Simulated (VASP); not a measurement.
# A vacancy on the Zn site in a supercell of ZnCu2SnS4, part 2 of 7

Wanted: what a vacancy on the Zn site costs in ZnCu2SnS4 and how the lattice relaxes round it. The start is a cell from a database of measured crystal structures.

VASP 6.6.1, plane waves and PAW; the level of theory is named at each step.

So far. Step 2 (The host at zero pressure): The run ended after 7 ionic steps, 0.043 eV below its first step, once forces and stress met EDIFFG = -0.02.

### Step 3. The host's dielectric tensor, for the charge correction

This step: PBE, no spin polarisation; plane waves and PAW (Sn, Zn, Cu, S) (VASP 6.6.1).

Charged cells interact with their images through the host's screening, so the correction needs its dielectric constant.

INCAR reads:

```
SYSTEM = ZnCu2SnS4
PREC = Accurate
ENCUT = 300
EDIFF = 1E-08
NELM = 120
ISMEAR = 0
SIGMA = 0.05
LREAL = .FALSE.
ALGO = Normal
GGA = PE
NBANDS = 39
LASPH = .TRUE.
LWAVE = .FALSE.
LCHARG = .FALSE.
KPAR = 4
LEPSILON = .TRUE.
IBRION = 8
NSW = 1
```

POSCAR reads:

```
ZnCu2SnS4
1.0
   -2.7049938660      2.7049948637      5.3965265084
    2.7049938660     -2.7049948637      5.3965265084
    2.7049948637      2.7049938660     -5.3965265084
Sn Zn Cu S
1 1 2 4
Direct
    0.5000000000      0.5000000000      0.0000000000
    0.2500000000      0.7500000000      0.5000000000
    0.7500000000      0.2500000000      0.5000000000
    0.0000000000      0.0000000000      0.0000000000
    0.6348492332      0.6287586600      0.5220080100
    0.8871587768      0.3651507668      0.9939094269
    0.1067506500      0.1128412232      0.4779919900
    0.3712413400      0.8932493500      0.0060905731
```

KPOINTS reads:

```
Automatic mesh
0
Gamma
6 6 6
0 0 0
```

PAW data sets: Sn, Zn, Cu and S (PBE family, release 64).

Run with:

```
$ mpirun -np 4 vasp_std
```

The program printed:

```text
[banner, memory and clock lines left out]
running    4 mpi-ranks, on    1 nodes
 distrk:  each k-point on    1 cores,    4 groups
 distr:  one band on    1 cores,    1 groups

 POSCAR found type information on POSCAR SnZnCuS
 POSCAR found :  4 types and       8 ions
 LDA part: xc-table for (Slater+PW92), standard interpolation
 POSCAR, INCAR and KPOINTS ok, starting setup
 FFT: planning ... GRIDC
 FFT: planning ... GRID_SOFT
 FFT: planning ... GRID
 WAVECAR not read
 entering main loop
       N       E                     dE             d eps       ncg     rms          rms(c)
DAV:   1     0.437716453682E+03    0.43772E+03   -0.19096E+04  2808   0.116E+03
DAV:   2     0.215283846769E+02   -0.41619E+03   -0.39740E+03  2892   0.322E+02
DAV:   3    -0.322022663185E+02   -0.53731E+02   -0.52476E+02  3865   0.130E+02
DAV:   4    -0.350052309102E+02   -0.28030E+01   -0.27851E+01  3986   0.318E+01
DAV:   5    -0.351022324418E+02   -0.97002E-01   -0.96921E-01  3999   0.521E+00    0.175E+01
DAV:   6    -0.346497127769E+02    0.45252E+00   -0.38739E+01  4384   0.106E+02    0.128E+01
DAV:   7    -0.324231963240E+02    0.22265E+01   -0.11299E+01  3881   0.898E+01    0.832E+00
DAV:   8    -0.326736285834E+02   -0.25043E+00   -0.40871E+00  4192   0.241E+01    0.419E+00
DAV:   9    -0.325433059721E+02    0.13032E+00   -0.13657E+00  3764   0.222E+01    0.853E-01
DAV:  10    -0.325360822679E+02    0.72237E-02   -0.10826E-01  3988   0.692E+00    0.263E-01
DAV:  11    -0.325371274185E+02   -0.10452E-02   -0.15281E-02  4506   0.226E+00    0.222E-01
DAV:  12    -0.325374237228E+02   -0.29630E-03   -0.17551E-03  4489   0.974E-01    0.776E-02
DAV:  13    -0.325376197133E+02   -0.19599E-03   -0.59662E-04  4156   0.260E-01    0.526E-02
DAV:  14    -0.325375856403E+02    0.34073E-04   -0.25066E-04  4288   0.333E-01    0.173E-02
DAV:  15    -0.325375946726E+02   -0.90324E-05   -0.43641E-05  4362   0.831E-02    0.793E-03
DAV:  16    -0.325375973769E+02   -0.27042E-05   -0.63939E-06  4171   0.300E-02    0.413E-03
DAV:  17    -0.325375977398E+02   -0.36292E-06   -0.14579E-06  4012   0.170E-02    0.133E-03
DAV:  18    -0.325375977108E+02    0.28936E-07   -0.14608E-07  3938   0.555E-03    0.971E-04
DAV:  19    -0.325375976695E+02    0.41307E-07   -0.33114E-08  3180   0.156E-03    0.420E-04
DAV:  20    -0.325375976499E+02    0.19687E-07   -0.75205E-09  2090   0.184E-03    0.171E-04
DAV:  21    -0.325375976451E+02    0.47312E-08   -0.64075E-09  2097   0.773E-04
   1 F= -.32537598E+02 E0= -.32537597E+02  d E =-.182351E-05
 Linear response reoptimize wavefunctions to high precision
DAV:   1    -0.325375976435E+02    0.15752E-08   -0.12597E-08  2735   0.185E-03
DAV:   2    -0.325375976438E+02   -0.25648E-09   -0.22525E-09  2076   0.272E-04
DAV:   3    -0.325375976438E+02    0.43656E-10   -0.41431E-10  2034   0.183E-04
 Linear response G [H, r] |phi>, progress :
  Direction:   1
       N       E                     dE             d eps       ncg     rms
RMM:   1    -0.200899614048E+03   -0.20090E+03    0.24591E+02  4417   0.219E+02
RMM:   2    -0.184140790010E+03    0.16759E+02   -0.81560E+01  4458   0.667E+01
RMM:   3    -0.191415232076E+03   -0.72744E+01   -0.30215E+01  5028   0.232E+01
RMM:   4    -0.192260705019E+03   -0.84547E+00   -0.18914E+00  4936   0.693E+00
RMM:   5    -0.192326927771E+03   -0.66223E-01   -0.22646E-01  4989   0.248E+00
RMM:   6    -0.192335325155E+03   -0.83974E-02   -0.43492E-02  4973   0.963E-01
RMM:   7    -0.192336442084E+03   -0.11169E-02   -0.78440E-03  5019   0.402E-01
RMM:   8    -0.192336752810E+03   -0.31073E-03   -0.22081E-03  4957   0.175E-01
RMM:   9    -0.192336814378E+03   -0.61568E-04   -0.50347E-04  5043   0.805E-02
RMM:  10    -0.192336840033E+03   -0.25655E-04   -0.21960E-04  5077   0.386E-02
RMM:  11    -0.192336835628E+03    0.44052E-05   -0.35833E-05  5149   0.202E-02
RMM:  12    -0.192336842305E+03   -0.66772E-05   -0.73106E-05  5263   0.122E-02
RMM:  13    -0.192336834946E+03    0.73594E-05    0.79634E-06  5299   0.887E-03
RMM:  14    -0.192336839939E+03   -0.49935E-05   -0.40478E-05  5437   0.750E-03
RMM:  15    -0.192336834044E+03    0.58947E-05    0.18698E-05  5559   0.697E-03
RMM:  16    -0.192336835301E+03   -0.12564E-05    0.62820E-06  5674   0.674E-03
RMM:  17    -0.192336833752E+03    0.15489E-05    0.21773E-05  5632   0.666E-03
RMM:  18    -0.192336833649E+03    0.10320E-06    0.22833E-05  5689   0.663E-03
 Linear response G [H, r] |phi>, progress :
  Direction:   2
       N       E                     dE             d eps       ncg     rms
RMM:   1    -0.201175015528E+03   -0.20118E+03    0.25278E+02  4411   0.218E+02
RMM:   2    -0.183157135046E+03    0.18018E+02   -0.82746E+01  4476   0.667E+01
RMM:   3    -0.190345123079E+03   -0.71880E+01   -0.30508E+01  5010   0.231E+01
RMM:   4    -0.191205055771E+03   -0.85993E+00   -0.20885E+00  4938   0.697E+00
RMM:   5    -0.191271155520E+03   -0.66100E-01   -0.24770E-01  4989   0.250E+00
RMM:   6    -0.191279508726E+03   -0.83532E-02   -0.47598E-02  4991   0.964E-01
RMM:   7    -0.191280530987E+03   -0.10223E-02   -0.89092E-03  5015   0.403E-01
RMM:   8    -0.191280805794E+03   -0.27481E-03   -0.24202E-03  4972   0.176E-01
RMM:   9    -0.191280870648E+03   -0.64854E-04   -0.58505E-04  5030   0.807E-02
RMM:  10    -0.191280893286E+03   -0.22639E-04   -0.24920E-04  5075   0.383E-02
RMM:  11    -0.191280896242E+03   -0.29554E-05   -0.13725E-04  5142   0.200E-02
RMM:  12    -0.191280894311E+03    0.19307E-05   -0.87138E-05  5265   0.121E-02
RMM:  13    -0.191280895144E+03   -0.83260E-06   -0.88457E-05  5309   0.884E-03
RMM:  14    -0.191280896712E+03   -0.15681E-05   -0.10259E-04  5456   0.749E-03
RMM:  15    -0.191280896310E+03    0.40171E-06   -0.98326E-05  5528   0.698E-03
RMM:  16    -0.191280895027E+03    0.12835E-05   -0.85390E-05  5665   0.678E-03
RMM:  17    -0.191280895466E+03   -0.43922E-06   -0.89958E-05  5621   0.670E-03
RMM:  18    -0.191280895898E+03   -0.43204E-06   -0.94487E-05  5658   0.665E-03
 Linear response G [H, r] |phi>, progress :
  Direction:   3
       N       E                     dE             d eps       ncg     rms
RMM:   1    -0.202076902328E+03   -0.20208E+03    0.24316E+02  4378   0.216E+02
RMM:   2    -0.183229234257E+03    0.18848E+02   -0.79371E+01  4447   0.671E+01
RMM:   3    -0.191051587590E+03   -0.78224E+01   -0.31386E+01  5027   0.234E+01
RMM:   4    -0.191893751210E+03   -0.84216E+00   -0.21010E+00  4938   0.697E+00
RMM:   5    -0.191961461466E+03   -0.67710E-01   -0.25879E-01  4947   0.247E+00
RMM:   6    -0.191969307497E+03   -0.78460E-02   -0.40341E-02  4984   0.955E-01
RMM:   7    -0.191971370877E+03   -0.20634E-02   -0.10529E-02  4996   0.400E-01
[...]
N       E                     dE             d eps       ncg     rms          rms(c)
RMM:   1    -0.247757748797E+00   -0.24776E+00   -0.13381E-01 12092   0.363E+00
RMM:   2    -0.246324588151E+00    0.14332E-02   -0.10184E-02 12581   0.803E-01    0.153E-01
RMM:   3    -0.246745881615E+00   -0.42129E-03   -0.15398E-03 15049   0.183E-01    0.626E-02
RMM:   4    -0.246920605808E+00   -0.17472E-03   -0.13023E-04 15190   0.493E-02    0.285E-02
RMM:   5    -0.247080301937E+00   -0.15970E-03   -0.38400E-05 14966   0.290E-02    0.533E-03
RMM:   6    -0.247092754677E+00   -0.12453E-04   -0.33191E-06 15310   0.785E-03    0.255E-03
RMM:   7    -0.247095708267E+00   -0.29536E-05   -0.81351E-07 15554   0.322E-03    0.110E-03
RMM:   8    -0.247093623556E+00    0.20847E-05   -0.28496E-07 15018   0.127E-03    0.395E-04
RMM:   9    -0.247092874521E+00    0.74903E-06    0.10993E-08 13975   0.751E-04    0.156E-04
RMM:  10    -0.247092559192E+00    0.31533E-06   -0.39196E-08 15909   0.378E-04    0.660E-05
RMM:  11    -0.247092347410E+00    0.21178E-06   -0.13692E-08 15922   0.171E-04    0.223E-05
RMM:  12    -0.247092371461E+00   -0.24050E-07   -0.23938E-08 16501   0.107E-04    0.912E-06
RMM:  13    -0.247092379887E+00   -0.84261E-08   -0.20889E-08 16362   0.818E-05    0.500E-06
 first order change of Fermi-energy   0.15382E-04
 force on displaced ion       4 direction 1 :  -3.809  -0.000  -0.001
 Born effective charge ion    4 direction 1 :   1.012  -0.084  -0.000
 Linear response progress:
  Degree of freedom:   8/ 11
       N       E                     dE             d eps       ncg     rms          rms(c)
RMM:   1    -0.247589279484E+00   -0.24759E+00   -0.13468E-01  7343   0.367E+00
RMM:   2    -0.246125234076E+00    0.14640E-02   -0.95005E-03  7583   0.784E-01    0.155E-01
RMM:   3    -0.246593793837E+00   -0.46856E-03   -0.15697E-03  9080   0.183E-01    0.599E-02
RMM:   4    -0.246802164241E+00   -0.20837E-03   -0.12738E-04  9285   0.494E-02    0.239E-02
RMM:   5    -0.246962675650E+00   -0.16051E-03   -0.29506E-05  9043   0.257E-02    0.492E-03
RMM:   6    -0.246976108175E+00   -0.13433E-04   -0.28184E-06  9285   0.751E-03    0.229E-03
RMM:   7    -0.246979106788E+00   -0.29986E-05   -0.59657E-07  9372   0.308E-03    0.110E-03
RMM:   8    -0.246978168790E+00    0.93800E-06   -0.79840E-08  8740   0.151E-03    0.661E-04
RMM:   9    -0.246976866721E+00    0.13021E-05   -0.32131E-08  8464   0.891E-04    0.852E-05
RMM:  10    -0.246976833014E+00    0.33707E-07    0.65666E-10 10072   0.411E-04    0.635E-05
RMM:  11    -0.246976804632E+00    0.28381E-07   -0.12823E-08  8984   0.194E-04    0.333E-05
RMM:  12    -0.246976768844E+00    0.35788E-07   -0.40572E-09  9638   0.119E-04    0.135E-05
RMM:  13    -0.246976784723E+00   -0.15879E-07   -0.64795E-09 10083   0.784E-05    0.440E-06
RMM:  14    -0.246976796424E+00   -0.11701E-07   -0.46039E-09 10483   0.627E-05    0.316E-06
RMM:  15    -0.246976805134E+00   -0.87103E-08   -0.50631E-09 11079   0.560E-05    0.760E-07
 first order change of Fermi-energy   0.47890E-04
 force on displaced ion       4 direction 3 :   0.000   0.000  -4.217
 Born effective charge ion    4 direction 3 :   0.000   0.000   1.697
 Linear response progress:
  Degree of freedom:   9/ 11
       N       E                     dE             d eps       ncg     rms          rms(c)
RMM:   1    -0.116318408434E+00   -0.11632E+00    0.54242E-02 22213   0.185E+00
RMM:   2    -0.112375500240E+00    0.39429E-02   -0.98437E-03 13250   0.737E-01    0.203E-01
RMM:   3    -0.113020449724E+00   -0.64495E-03   -0.26208E-03 13478   0.309E-01    0.670E-02
RMM:   4    -0.113270640188E+00   -0.25019E-03   -0.37960E-04 13091   0.188E-01    0.493E-02
RMM:   5    -0.113406438881E+00   -0.13580E-03   -0.17420E-04 12215   0.110E-01    0.267E-02
RMM:   6    -0.113515702689E+00   -0.10926E-03   -0.10157E-04 15304   0.417E-02    0.137E-02
RMM:   7    -0.113518747048E+00   -0.30444E-05   -0.82643E-06 14518   0.147E-02    0.508E-03
RMM:   8    -0.113537385261E+00   -0.18638E-04   -0.11945E-06 13271   0.967E-03    0.159E-03
RMM:   9    -0.113543954291E+00   -0.65690E-05   -0.86379E-07 14785   0.500E-03    0.824E-04
RMM:  10    -0.113544659938E+00   -0.70565E-06   -0.28872E-07 15840   0.193E-03    0.401E-04
RMM:  11    -0.113545974529E+00   -0.13146E-05   -0.65134E-08 15414   0.845E-04    0.119E-04
RMM:  12    -0.113546273828E+00   -0.29930E-06   -0.23046E-08 15496   0.454E-04    0.510E-05
RMM:  13    -0.113546237236E+00    0.36592E-07   -0.15031E-08 15866   0.272E-04    0.154E-05
RMM:  14    -0.113546257777E+00   -0.20541E-07   -0.55149E-09 16698   0.184E-04    0.115E-05
RMM:  15    -0.113546272885E+00   -0.15108E-07   -0.84308E-09 17045   0.153E-04    0.397E-06
RMM:  16    -0.113546282544E+00   -0.96583E-08   -0.63979E-09 17834   0.142E-04    0.129E-06
 first order change of Fermi-energy  -0.24761E+00
 force on displaced ion       5 direction 1 :  -8.949  -0.839   1.566
 Born effective charge ion    5 direction 1 :  -2.094  -0.476   0.811
 Linear response progress:
  Degree of freedom:  10/ 11
       N       E                     dE             d eps       ncg     rms          rms(c)
RMM:   1    -0.117307966000E+00   -0.11731E+00    0.43874E-02 22175   0.187E+00
RMM:   2    -0.112102518673E+00    0.52054E-02   -0.88251E-03 13352   0.705E-01    0.214E-01
RMM:   3    -0.112706033569E+00   -0.60351E-03   -0.25078E-03 13278   0.323E-01    0.678E-02
RMM:   4    -0.112978971107E+00   -0.27294E-03   -0.34032E-04 13130   0.185E-01    0.479E-02
RMM:   5    -0.113124321896E+00   -0.14535E-03   -0.20389E-04 12305   0.110E-01    0.267E-02
RMM:   6    -0.113236298997E+00   -0.11198E-03   -0.10136E-04 15223   0.447E-02    0.132E-02
RMM:   7    -0.113239593776E+00   -0.32948E-05   -0.95331E-06 15125   0.139E-02    0.521E-03
RMM:   8    -0.113261004847E+00   -0.21411E-04   -0.15382E-06 13302   0.822E-03    0.173E-03
RMM:   9    -0.113265240760E+00   -0.42359E-05   -0.36287E-07 13595   0.485E-03    0.842E-04
RMM:  10    -0.113264342423E+00    0.89834E-06   -0.58678E-07 16188   0.217E-03    0.341E-04
RMM:  11    -0.113265059185E+00   -0.71676E-06   -0.72414E-08 15268   0.685E-04    0.186E-04
RMM:  12    -0.113265469293E+00   -0.41011E-06   -0.71726E-08 15886   0.370E-04    0.511E-05
RMM:  13    -0.113265555149E+00   -0.85856E-07   -0.67725E-08 15229   0.233E-04    0.351E-05
RMM:  14    -0.113265548001E+00    0.71483E-08   -0.63333E-08 16738   0.166E-04    0.123E-05
 first order change of Fermi-energy  -0.15741E+00
 force on displaced ion       5 direction 2 :  -0.839  -9.274   0.856
 Born effective charge ion    5 direction 2 :  -0.068  -1.598  -0.111
 Linear response progress:
  Degree of freedom:  11/ 11
       N       E                     dE             d eps       ncg     rms          rms(c)
RMM:   1    -0.117770200488E+00   -0.11777E+00    0.54024E-02 22196   0.185E+00
RMM:   2    -0.113775403423E+00    0.39948E-02   -0.97573E-03 13210   0.737E-01    0.200E-01
RMM:   3    -0.114429874814E+00   -0.65447E-03   -0.26421E-03 13368   0.314E-01    0.669E-02
RMM:   4    -0.114665813436E+00   -0.23594E-03   -0.36979E-04 13005   0.191E-01    0.489E-02
RMM:   5    -0.114807138479E+00   -0.14133E-03   -0.17623E-04 12321   0.109E-01    0.266E-02
RMM:   6    -0.114912153779E+00   -0.10502E-03   -0.10412E-04 15300   0.425E-02    0.139E-02
RMM:   7    -0.114917895973E+00   -0.57422E-05   -0.98168E-06 14599   0.149E-02    0.536E-03
RMM:   8    -0.114939253891E+00   -0.21358E-04   -0.25378E-06 13177   0.992E-03    0.161E-03
RMM:   9    -0.114946057495E+00   -0.68036E-05   -0.79342E-07 14750   0.514E-03    0.837E-04
RMM:  10    -0.114946667566E+00   -0.61007E-06   -0.30104E-07 15838   0.198E-03    0.384E-04
RMM:  11    -0.114948021788E+00   -0.13542E-05   -0.75783E-08 15407   0.874E-04    0.124E-04
RMM:  12    -0.114948366410E+00   -0.34462E-06   -0.56001E-08 15605   0.469E-04    0.514E-05
RMM:  13    -0.114948364830E+00    0.15795E-08   -0.68152E-08 15901   0.276E-04    0.160E-05
 first order change of Fermi-energy   0.19785E+00
 force on displaced ion       5 direction 3 :   1.567   0.856  -9.088
 Born effective charge ion    5 direction 3 :   0.875   0.176  -2.123
 Born effective charges drift removed
 Linear response finished
```

It took 42 min on 4 MPI ranks of AMD EPYC 7R43, shared host; peak memory 3.5 GiB.

(Continued in part 3 of 7.)

[Lines on the potential files, build, host, timing and source positions are cut from VASP's logs without a mark.]

[Logs are printed without paths, hosts, clocks, repeated set-up lines and the standing remarks that a program may print on its own settings, such as how far it seeks lower states.]

[Hosts, paths, dates, database ids (printed as entryN), source tags and the programs' standing remarks are cut or masked in the printed files.]

[In band tables of VASP the shares of atoms and orbitals are scaled to a sum of 1 inside the atoms' spheres.]

[Runs that stopped without an error message from VASP are left out.]
